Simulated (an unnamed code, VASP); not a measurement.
**Cross-check of PbSe (Clausthalite) between VASP and the unnamed code**

One calculation is typed for both programs; each brings its own data sets. How far apart do they land? The cell is taken from a series of runs on this material, whose earlier steps may have relaxed, scaled, displaced or heated it; both programs get it as it stands.

Program: the unnamed code. Level of theory: plane waves, with VASP 6.6.1 beside it; HSE06. Results are calculated unless marked as measured.

## 1. The starting structure

It takes space group Fm-3m (No. 225, cubic). Conventional cell: a = 6.216 Å, b = 6.216 Å, c = 6.216 Å, α = 90.00°, β = 90.00°, γ = 90.00°. Nearest to Pb lie 6 Se at 3.11 Å. Nearest to Se lie 6 Pb at 3.11 Å. Farther neighbours and most contacts between anions are not listed.

As a file:

```xyz
2
Lattice="0.0000 3.1080 3.1080 3.1080 0.0000 3.1080 3.1080 3.1080 0.0000" Properties=species:S:1:pos:R:3 pbc="T T T"
Pb    0.0000    0.0000    0.0000
Se    3.1080    3.1080    3.1080
```

## 2. VASP: single point, HSE06

With cell and atoms fixed, the geometry can't cause a difference; cores, projectors, grids and the points listed under the comparison can.

Lines of VASP's logs that name or quote its potential files are left out.

The run reads the wave functions of an earlier VASP run, which isn't shown here.

INCAR

```
SYSTEM = PbSe
PREC = Accurate
ENCUT = 400
EDIFF = 1E-06
NELM = 100
ISMEAR = 0
SIGMA = 0.01
LREAL = .FALSE.
ALGO = Normal
LHFCALC = .TRUE.
AEXX = 0.25
GGA = PE
HFSCREEN = 0.208
LASPH = .TRUE.
NBANDS = 16
PRECFOCK = Fast
LORBIT = 11
LWAVE = .FALSE.
LCHARG = .FALSE.
KPAR = 8
ISIF = 2
```

POSCAR

```
PbSe
1.0
    0.0000000000      3.1079945782      3.1079945782
    3.1079945782      0.0000000000      3.1079945782
    3.1079945782      3.1079945782      0.0000000000
Pb Se
1 1
Direct
    0.0000000000      0.0000000000      0.0000000000
    0.5000000000      0.5000000000      0.5000000000
```

KPOINTS

```
Automatic mesh
0
Gamma
4 4 4
0 0 0
```

PAW data sets: Pb_d and Se (PBE family, release 64).

Launch:

```
mpirun -np 8 vasp_std
```

Numbers of over 12 decimals in the logs are rounded to 6 here.

Output:

```text
[banner, memory and clock lines left out]
running    8 mpi-ranks, on    1 nodes
 distrk:  each k-point on    1 cores,    8 groups
 distr:  one band on    1 cores,    1 groups

 POSCAR found type information on POSCAR PbSe
 POSCAR found :  2 types and       2 ions
|                                                                             |
|           W    W    AA    RRRRR   N    N  II  N    N   GGGG   !!!           |
|           W    W   A  A   R    R  NN   N  II  NN   N  G    G  !!!           |
|           W    W  A    A  R    R  N N  N  II  N N  N  G       !!!           |
|           W WW W  AAAAAA  RRRRR   N  N N  II  N  N N  G  GGG   !            |
|           WW  WW  A    A  R   R   N   NN  II  N   NN  G    G                |
|           W    W  A    A  R    R  N    N  II  N    N   GGGG   !!!           |
|                                                                             |
|     For optimal performance we recommend to set                             |
|       NCORE = 2 up to number-of-cores-per-socket                            |
|     NCORE specifies how many cores store one orbital (NPAR=cpu/NCORE).      |
|     This setting can greatly improve the performance of VASP for DFT.       |
|     The default, NCORE=1 might be grossly inefficient on modern             |
|     multi-core architectures or massively parallel machines. Do your        |
|     Unfortunately you need to use the default for GW and RPA                |
|     calculations (for HF NCORE is supported but not extensively tested      |
|     yet).                                                                   |
|                                                                             |

 LDA part: xc-table for (Slater+PW92), standard interpolation
 found WAVECAR, reading the header
 POSCAR, INCAR and KPOINTS ok, starting setup
 FFT: planning ... GRIDC
 FFT: planning ... GRID_SOFT
 FFT: planning ... GRID
 reading WAVECAR
 the WAVECAR file was read successfully
 initial charge from wavefunction
 entering main loop
       N       E                     dE             d eps       ncg     rms          rms(c)
DAV:   1    -0.972074770691E+01   -0.97207E+01   -0.51832E-01   272   0.818E+00    0.146E+00
DAV:   2    -0.972514590588E+01   -0.43982E-02   -0.27969E-02   256   0.103E+00    0.948E-01
DAV:   3    -0.972334939088E+01    0.17965E-02   -0.28832E-03   384   0.533E-01    0.558E-01
DAV:   4    -0.972300042520E+01    0.34897E-03   -0.75625E-04   344   0.251E-01    0.315E-01
DAV:   5    -0.972290651657E+01    0.93909E-04   -0.10500E-04   352   0.113E-01    0.172E-01
DAV:   6    -0.972286636222E+01    0.40154E-04   -0.20781E-05   336   0.517E-02    0.896E-02
DAV:   7    -0.972285376993E+01    0.12592E-04   -0.89363E-06   304   0.251E-02    0.450E-02
DAV:   8    -0.972285016458E+01    0.36054E-05   -0.25728E-06   312   0.125E-02    0.223E-02
DAV:   9    -0.972284953201E+01    0.63257E-06   -0.78344E-07   176   0.711E-03
   1 F= -.97228495E+01 E0= -.97228495E+01  d E =-.862751E-55
```

Hardware: 8 MPI ranks of Intel Xeon Platinum 8488C (Sapphire Rapids), shared host.

Parts of OUTCAR (step 2):

```text
ion  position               nearest neighbor table
   1  0.000  0.000  0.000-   2 3.11   2 3.11   2 3.11   2 3.11   2 3.11   2 3.11
   2  0.500  0.500  0.500-   1 3.11   1 3.11   1 3.11   1 3.11   1 3.11   1 3.11

  LATTYP: Found a face centered cubic cell.
 ALAT       =     6.2159891564

 Subroutine GETGRP returns: Found 48 space group operations
 (whereof 48 operations were pure point group operations)

The static configuration has the point symmetry O_h .

 Found      8 irreducible k-points:

   k-points           NKPTS =      8   k-points in BZ     NKDIM =     64   number of bands    NBANDS=     16

   dimension x,y,z NGX =    30 NGY =   30 NGZ =   30
   dimension x,y,z NGXF=    60 NGYF=   60 NGZF=   60

   ENCUT  =  400.0 eV  29.40 Ry    5.42 a.u.   7.17  7.17  7.17*2*pi/ulx,y,z

   NELECT =      20.0000    total number of electrons

 k-points in reciprocal lattice and weights: Automatic mesh
   0.00000000  0.00000000  0.00000000       0.016
   0.25000000  0.00000000  0.00000000       0.125
   0.50000000  0.00000000  0.00000000       0.062
   0.25000000  0.25000000  0.00000000       0.094
   0.50000000  0.25000000  0.00000000       0.375
  -0.25000000  0.25000000  0.00000000       0.188
   0.50000000  0.50000000  0.00000000       0.047
  -0.25000000  0.50000000  0.25000000       0.094

  exchange ACFDT corr.  =         0.00000000  see jH, gK, PRB 81, 115126

 average (electrostatic) potential at core
       1 -87.1259       2 -49.5443

 E-fermi :   4.2812

 k-point     1 :       0.0000    0.0000    0.0000
  band No.  band energies     occupation
    ...
      6     -10.4050      2.00000
      7      -2.5078      2.00000
      8       2.2489      2.00000
      9       2.2489      2.00000
     10       2.2489      2.00000
     11       9.5930      0.00000
     12       9.5930      0.00000
     13       9.5930      0.00000
     14      11.4721      0.00000
     15      11.4721      0.00000
    ...

 k-point     2 :       0.2500    0.0000    0.0000
  band No.  band energies     occupation
    ...
      6      -9.9569      2.00000
      7      -3.8405      2.00000
      8       2.4063      2.00000
      9       2.4063      2.00000
     10       3.1576      2.00000
     11       6.9060      0.00000
     12       7.7280      0.00000
     13       7.7281      0.00000
     14      11.4680      0.00000
     15      12.7194      0.00000
    ...

 k-point     3 :       0.5000    0.0000    0.0000
  band No.  band energies     occupation
    ...
      6      -9.3425      2.00000
      7      -5.1136      2.00000
      8       2.6341      2.00000
      9       2.6341      2.00000
     10       4.1722      2.00000
     11       5.0472      0.00000
     12       6.4900      0.00000
     13       6.4900      0.00000
     14      13.4800      0.00000
     15      15.1586      0.00000
    ...

  Total       -0.4161590     -0.4161590     -0.4161590     -0.0000000     -0.0000000      0.0000000
  in kB      -11.1045033    -11.1045033    -11.1045033     -0.0000000     -0.0000000      0.0000000
  external PRESSURE =     -11.1045033 kB  Pullay stress =       0.0000000 kB

  energy-cutoff  :      400.00
  volume of cell :       60.04
      direct lattice vectors                 reciprocal lattice vectors
     0.000000000  3.107994578  3.107994578    -0.160875442  0.160875442  0.160875442
     3.107994578  0.000000000  3.107994578     0.160875442 -0.160875442  0.160875442
     3.107994578  3.107994578  0.000000000     0.160875442  0.160875442 -0.160875442

 POSITION                                       TOTAL-FORCE (eV/Angst)
 -----------------------------------------------------------------------------------
      0.00000      0.00000      0.00000        -0.000000     -0.000000     -0.000000
      3.10799      3.10799      3.10799         0.000000      0.000000      0.000000
 -----------------------------------------------------------------------------------
    total drift:                               -0.000000     -0.000000      0.000000

  FREE ENERGIE OF THE ION-ELECTRON SYSTEM (eV)
  ---------------------------------------------------
  free  energy   TOTEN  =        -9.7228495320 eV

  energy  without entropy=       -9.7228495320  energy(sigma->0) =       -9.72284953

 total charge
# of ion       s       p       d       tot
------------------------------------------
    1        1.514   0.467   9.843  11.824
    2        1.473   2.376   0.013   3.862
--------------------------------------------------
tot          2.987   2.844   9.856  15.686

[... 3 further parts left out ...]
```

The run ends at a pressure of -1.11 GPa.

## 3. The unnamed code: single point, HSE06

The unnamed code runs on its PAW soft_1 files.

The same cell, functional and mesh now go to the unnamed code, which takes its cutoff from its data sets.

input.yaml

```yaml
crystal:
  lattice:
    - [0.0, 3.1079945782, 3.1079945782]
    - [3.1079945782, 0.0, 3.1079945782]
    - [3.1079945782, 3.1079945782, 0.0]
  atoms:
    - { symbol: Pb, position: [0.0, 0.0, 0.0] }
    - { symbol: Se, position: [0.5, 0.5, 0.5] }
kpoints:
  mp_grid: { grid: [4, 4, 4] }
  band_path:
    path:
      - [0.0, 0.0, 0.0]
      - [0.5, 0.0, 0.5]
      - [0.625, 0.25, 0.625]
      - [0.375, 0.375, 0.75]
      - [0.5, 0.5, 0.5]
      - [0.5, 0.25, 0.75]
    npoints: 1
hamiltonian:
  xc: hse06
  pseudopotentials: { kind: paw, paw: { folder: soft_1 } }
scf:
  occupations: { method: fixed }
  n_extra_bands: 4
output:
  eigenvalues: true
  write_density: true
  write_potential: true
  elf: true
  volumetric_format: npy
```

Launch:

```
dft run input.yaml --threads 3 --pin off --max-ram 92160MiB --backend cuda --events-out ev --progress --plain --runs-dir out --devices 1 --max-vram 13GiB
```

Output:

```text
scf.n_extra_bands = 4 over 15 filled bands (N_el = 30.0): the run solves 19 bands
GPUs: using 1 of 1 available (devices: 1).
Engine: dft, x86_64-unknown-linux-gnu
Pseudopotentials: kind: paw
Pseudopotential: Pb, paw, valence charge 14, recommended cutoff 420 eV (normal), soft_1/Pb.paw
Pseudopotential: Se, paw, valence charge 16, recommended cutoff 420 eV (normal), soft_1/Se.paw
Functional definition: HSE06
  parameter a = 0.25
  parameter omega = 0.11/bohr
  exchange = pbe_x - a*pbe_x_sr(omega) + a*exact_x_sr(omega)
  correlation = pbe_c
davidson cushion auto → on  (no smearing: the cushion is to keep the highest requested band from converging to the state above it; pin scf.eigensolver.cushion to override)
device memory: the entry about to start is reckoned to put 1.0 GiB on a device that reports 57.3 GiB free (of which the cap on the GPU budget leaves the run 13.0 GiB)
GPU FFT provider: cuFFT
GPU libraries: cuBLAS 13.8.2, cuFFT 12.4.0, cuSOLVER 12.3.4
Crystal: 2 atoms, lattice volume = 60.044 Å³
Basis set: ecut = 420 eV, 1211 PW (Γ)
Bands: 19, of which v1, the nominal top of the filled ones, is band 15 counted from 1 (14 counted from 0)
Symmetry: 48 space group operations
Space group: Fm-3m (ITA 225), of the structure as read, at distance tolerance 3.9e-5 Å
k-points: 8 of 64
Non-local potential: Pb, projectors of the file, l = 0: 2, l = 1: 2, l = 2: 2, l = 3: 1
Non-local potential: Se, projectors of the file, l = 0: 2, l = 1: 2, l = 2: 3, l = 3: 1
PAW form: soft (Blöchl's): semilocal exchange-correlation on the pseudo side does not see the compensation charge
PAW frozen core: Pb, regenerated for the run's functional, and the local potential with it (the file was generated under x = pbe(κ = 0.804, μ = 0.219515), c = pbe(β = 0.066725))
PAW frozen core: Se, regenerated for the run's functional, and the local potential with it (the file was generated under x = pbe(κ = 0.804, μ = 0.219515), c = pbe(β = 0.066725))
PAW one-centre angular grid: Pb, 590 points (default); XC on 64 Gauss nodes
PAW one-centre angular grid: Se, 590 points (default); XC on 64 Gauss nodes
Initial density: superposition of atomic densities (chi_scale 0.1, normalization cell, long waves kept (reshape's long-wave potential 0.00 eV rms))
Initial wavefunctions: pseudopotential atomic-orbital guess
GPU buffer pool allocated for 27000 grid points (all kernels)
GPU transforms: local potential and band sums: pruned to the plane-wave sphere, on 30×30×30
Functional: x = pbe(κ = 0.804, μ = 0.219515), c = pbe(β = 0.066725), warm-up for x = pbe(κ = 0.804, μ = 0.219515) + 0.25 (exact − pbe) at short range (hse, ω = 0.207870 Å⁻¹), c = pbe(β = 0.066725); HSE06 as pw.x's `hse` composes it (authors' and Libxc's form: `xc: wpbeh`)
SCF iter   1: F=—  HF=-17379.116391 eV  |F-HF|=—  |Δ(HF+E_count)|=         —  Δρ=2.15e-2  dr2=4.62e-1  ethr=1.00e-1  ⟨swp⟩=7.4  Hψ=447  notcnv=0
preconditioner: auto → none  [insulator: Δε(μ)=0.626 eV  Ē_g=15.140 eV  n_scr=14 (ndim 8)  ℏωp=21.4 eV  f_vac=0.000]
SCF iter   2: F=—  HF=-17379.053002 eV  |F-HF|=—  |Δ(HF+E_count)|=   6.34e-2  Δρ=9.58e-3  dr2=5.77e-2  ethr=1.54e-3  ⟨swp⟩=4.4  Hψ=426  notcnv=0  defer=1
SCF iter   3: F=—  HF=-17379.042240 eV  |F-HF|=—  |Δ(HF+E_count)|=   1.08e-2  Δρ=4.49e-3  dr2=1.15e-2  ethr=1.92e-4  ⟨swp⟩=3.6  Hψ=397  notcnv=0
SCF iter   4: F=—  HF=-17379.043546 eV  |F-HF|=—  |Δ(HF+E_count)|=   1.31e-3  Δρ=1.76e-3  dr2=1.85e-3  ethr=3.82e-5  ⟨swp⟩=3.5  Hψ=366  notcnv=0
iter 5 solved again at ethr=2.44e-7 eV; its pass at ethr=6.17e-6 eV (dr2=7.31e-5 eV) is discarded
SCF iter   5: F=—  HF=-17379.043859 eV  |F-HF|=—  |Δ(HF+E_count)|=   3.12e-4  Δρ=3.61e-4  dr2=7.19e-5  ethr=2.44e-7  ⟨swp⟩=3.9  Hψ=819  notcnv=0
SCF iter   6: F=-17379.043904 eV  HF=-17379.043909 eV  |F-HF|=5.36e-6  |Δ(HF+E_count)|=   5.09e-5  Δρ=7.87e-5  dr2=2.50e-6  ethr=2.40e-7  ⟨swp⟩=3.8  Hψ=416  notcnv=0
SCF 1 stopped early in 6 iterations: F = -17379.043904 eV  dr2 = 2.50e-6
  greatest PAW one-centre occupation: 1.000 electrons in one spin orbital (limit 2), on the Se atom at site 1 (counted from 0), in its partial waves of l = 2
device memory: the entry about to start is reckoned to put 1.6 GiB on a device that reports 55.2 GiB free (of which the cap on the GPU budget leaves the run 13.0 GiB)
GPU FFT provider: cuFFT
GPU libraries: cuBLAS 13.8.2, cuFFT 12.4.0, cuSOLVER 12.3.4
Initial density: handed on by an earlier stage of this run
Initial wavefunctions: those handed on with the density
GPU buffer pool allocated for 27000 grid points (all kernels)
GPU transforms: local potential and band sums: pruned to the plane-wave sphere, on 30×30×30
Functional: x = pbe(κ = 0.804, μ = 0.219515) + 0.25 (exact − pbe) at short range (hse, ω = 0.207870 Å⁻¹), c = pbe(β = 0.066725); HSE06 as pw.x's `hse` composes it (authors' and Libxc's form: `xc: wpbeh`)
Exchange kernel: α = 0.2500, screened, ω = 0.2079 Å⁻¹, Wigner–Seitz truncation, v(0) = 1037.2198 eV·Å³, q-mesh 4×4×4, nearest image of the exchange supercell L = 17.58 Å, pair-density grid 18×18×18, without the augmentation charges, whose exchange is taken in its separable form by FFT convolution over the k-point mesh (sized by the pseudopotential files, 24×24×24 at the most), smooth part of the exact exchange by density-matrix convolution in up to 1.62 GiB of GPU memory as planned if the GPU has room (build and FFT work areas not counted)
Frozen-core exchange: fock
SCF iter   1: F=—  HF=-17384.022664 eV  |F-HF|=—  |Δ(HF+E_count)|=         —  Δρ=5.49e-3  dr2=1.89e-2  ethr=8.34e-8  ⟨swp⟩=7.9  Hψ=932  notcnv=0
preconditioner: auto → none  [insulator: Δε(μ)=0.871 eV  Ē_g=17.024 eV  n_scr=14 (ndim 8)  ℏωp=21.4 eV  f_vac=0.024]
SCF iter   2: F=—  HF=-17384.012375 eV  |F-HF|=—  |Δ(HF+E_count)|=   1.03e-2  Δρ=1.61e-3  dr2=1.46e-3  ethr=8.34e-8  ⟨swp⟩=5.0  Hψ=681  notcnv=0
SCF iter   3: F=—  HF=-17384.018628 eV  |F-HF|=—  |Δ(HF+E_count)|=   6.25e-3  Δρ=9.22e-4  dr2=3.63e-4  ethr=8.34e-8  ⟨swp⟩=4.9  Hψ=658  notcnv=0
SCF iter   4: F=—  HF=-17384.018524 eV  |F-HF|=—  |Δ(HF+E_count)|=   1.04e-4  Δρ=1.93e-4  dr2=2.30e-5  ethr=8.34e-8  ⟨swp⟩=4.0  Hψ=518  notcnv=0
SCF iter   5: F=-17384.018598 eV  HF=-17384.018600 eV  |F-HF|=1.85e-6  |Δ(HF+E_count)|=   7.62e-5  Δρ=7.12e-5  dr2=4.20e-6  ethr=4.09e-8  ⟨swp⟩=4.0  Hψ=465  notcnv=0
SCF 2 stopped early in 5 iterations: F = -17384.018598 eV  dr2 = 4.20e-6
hybrid outer 1: dexx = +7.267e-3 eV, tail = 4.50e-5 eV
GPU FFT provider: cuFFT
GPU libraries: cuBLAS 13.8.2, cuFFT 12.4.0, cuSOLVER 12.3.4
GPU buffer pool allocated for 27000 grid points (all kernels)
GPU transforms: local potential and band sums: pruned to the plane-wave sphere, on 30×30×30
Exchange kernel: α = 0.2500, screened, ω = 0.2079 Å⁻¹, Wigner–Seitz truncation, v(0) = 1037.2198 eV·Å³, q-mesh 4×4×4, nearest image of the exchange supercell L = 17.58 Å, pair-density grid 18×18×18, without the augmentation charges, whose exchange is taken in its separable form by FFT convolution over the k-point mesh (sized by the pseudopotential files, 24×24×24 at the most), smooth part of the exact exchange by density-matrix convolution in up to 1.62 GiB of GPU memory as planned if the GPU has room (build and FFT work areas not counted)
Frozen-core exchange: fock
SCF iter   1: F=—  HF=-17384.018598 eV  |F-HF|=—  |Δ(HF+E_count)|=         —  Δρ=4.03e-5  dr2=7.26e-7  ethr=7.50e-7  ⟨swp⟩=2.2  Hψ=338  notcnv=0
preconditioner: auto → none  [insulator: Δε(μ)=0.871 eV  Ē_g=17.006 eV  n_scr=14 (ndim 8)  ℏωp=21.4 eV  f_vac=0.026]
SCF iter   2: F=—  HF=-17384.018599 eV  |F-HF|=—  |Δ(HF+E_count)|=   7.15e-7  Δρ=2.53e-5  dr2=2.24e-7  ethr=2.07e-9  ⟨swp⟩=4.1  Hψ=594  notcnv=0
SCF iter   3: F=—  HF=-17384.018599 eV  |F-HF|=—  |Δ(HF+E_count)|=   1.44e-8  Δρ=1.06e-5  dr2=1.15e-7  ethr=4.00e-10  ⟨swp⟩=2.1  Hψ=337  notcnv=0
SCF iter   4: F=-17384.018599 eV  HF=-17384.018599 eV  |F-HF|=4.81e-8  |Δ(HF+E_count)|=   4.39e-7  Δρ=8.67e-6  dr2=6.39e-8  ethr=6.35e-11  ⟨swp⟩=4.8  Hψ=585  notcnv=0
SCF 3 converged in 4 iterations: F = -17384.018599 eV  dr2 = 6.39e-8
hybrid outer 2: dexx = +5.019e-7 eV, tail = 1.42e-7 eV, Δε = 3.00e-3 eV (about 2.81e-4 eV left of the loop's levels)
device memory: the entry about to start is reckoned to put 0.4 GiB on a device that reports 46.8 GiB free (of which the cap on the GPU budget leaves the run 13.0 GiB)
NSCF: frozen V_eff on 6 k-points
hybrid SCF converged: 2 outer / 9 inner (+6 warm-up), last move |dexx| = 5.02e-7 eV, tail = 1.42e-7 eV
Stability not checked: this state was not tested for a lower state beside it, because the functional holds exact exchange (a hybrid, or Hartree-Fock), whose exchange loop this test does not read (fock_operator; see scf.lower_state_search)
Free energy (F): -17384.018599 eV
Frozen-core exchange: fock
Harris-Foulkes:  -17384.018599 eV  (|F-HF|=4.81e-8)
Internal energy: -17384.018599 eV  (E = F + TS)
E sigma→0 (E₀):  -17384.018599 eV
Fermi energy:    7.897651 eV
--- Per-component energies (eV) ---
  E_band       = -515.868877
  E_kinetic    = 400.456334
  E_local      = -3792.221771  (includes V_loc(G=0)·N_el)
  E_nonlocal   = -50.257257
  E_hartree    = 1840.686620
  E_xc         = -233.366454
  E_vxc        = -183.061895  (∫ρ·V_xc dr)
  E_exx        = -99.455626  (= α·E_x^exact, valence–valence)
  E_paw        = -12483.290423  (= ΣΔE_a)
  E_vpaw       = -373.256472  (= ΣTr[D̂ρ^β])
  E_aug_tail   = -0.000370  (compensation charges beyond the density's cutoff)
  E_ewald      = -2965.829440
  E_core_change = -0.740212  (= ΣΔE_core)
  E_smearing   = -0.000000  (= −TS)
  E_closure    = -0.000000  (closes the sum)
  Σ components = -17384.018599   (vs F -17384.018599, Δ=0.00e0)
--- Band table (eV; the first three rows and the last of 8) ---
  k-point 0: bands = [... 11 lower, 1.2186, 5.9741, 5.9741, 5.9741, 13.3117, 13.3117, 13.3117, 15.1954]
  k-point 1: bands = [... 11 lower, -0.1198, 6.1327, 6.1327, 6.8838, 10.6257, 11.4466, 11.4466, 15.1837]
  k-point 2: bands = [... 11 lower, -1.4005, 6.3624, 6.3624, 7.8977, 8.7682, 10.2063, 10.2063, 17.2004]
  k-point 7: bands = [... 11 lower, -0.5568, 3.5412, 3.5412, 7.0779, 10.3902, 13.5706, 13.5706, 16.3863]
```

Elapsed: 16 s, on 1 × NVIDIA H100 80GB HBM3 (shared by up to 6 runs) with 3 threads of AMD EPYC 7R13 (Zen 3), shared host; peak memory 1.1 GiB.

## 4. Comparison

Known differences besides the potentials themselves: exact exchange at q = 0 is treated differently, which shows on coarse meshes; VASP keeps PBE cores, the unnamed code makes them for the functional; fixed occupations in the unnamed code, narrow Gaussian smearing in VASP; the data sets hold 30 valence electrons in the unnamed code (on its PAW soft_1 files) and 20 in VASP; the cutoff is 420 eV in the unnamed code and 400 eV in VASP; VASP takes a coarser grid for exact exchange (PRECFOCK = Fast). Total energies have different zeros and are not compared.

The two programs side by side:

```csv
quantity,unnamed code,VASP,difference
gap on the k mesh (eV),0.871,0.875,-0.004
```

A gap on the mesh is an upper bound, since the band edges may lie between its points; neither run holds spin-orbit coupling, which can move the band edges of a compound of Pb.

## 5. Results

| Property | Result |
| --- | --- |
| difference in gap on the k mesh (single point, HSE06) | -0.0044 eV |

In words: The difference in gap on the k mesh is -0.0044 eV (single point, HSE06), within the 0.08 eV picked in this series as the mark of a large difference. The data sets hold unlike numbers of valence electrons (30 in the unnamed code and 20 in VASP), so part of the differences may come from the potentials. How closely two codes agree says nothing of how well the functional describes the real material.

[Lines on the potential files, build, host, timing and source positions are cut from VASP's logs without a mark.]

[Logs are printed without paths, hosts, clocks, repeated set-up lines and the standing remarks that a program may print on its own settings, such as how far it seeks lower states.]

[Hosts, paths, dates, database ids (printed as entryN), source tags and the programs' standing remarks are cut or masked in the printed files.]

[VASP runs that did not converge can be left out without a line of their own.]
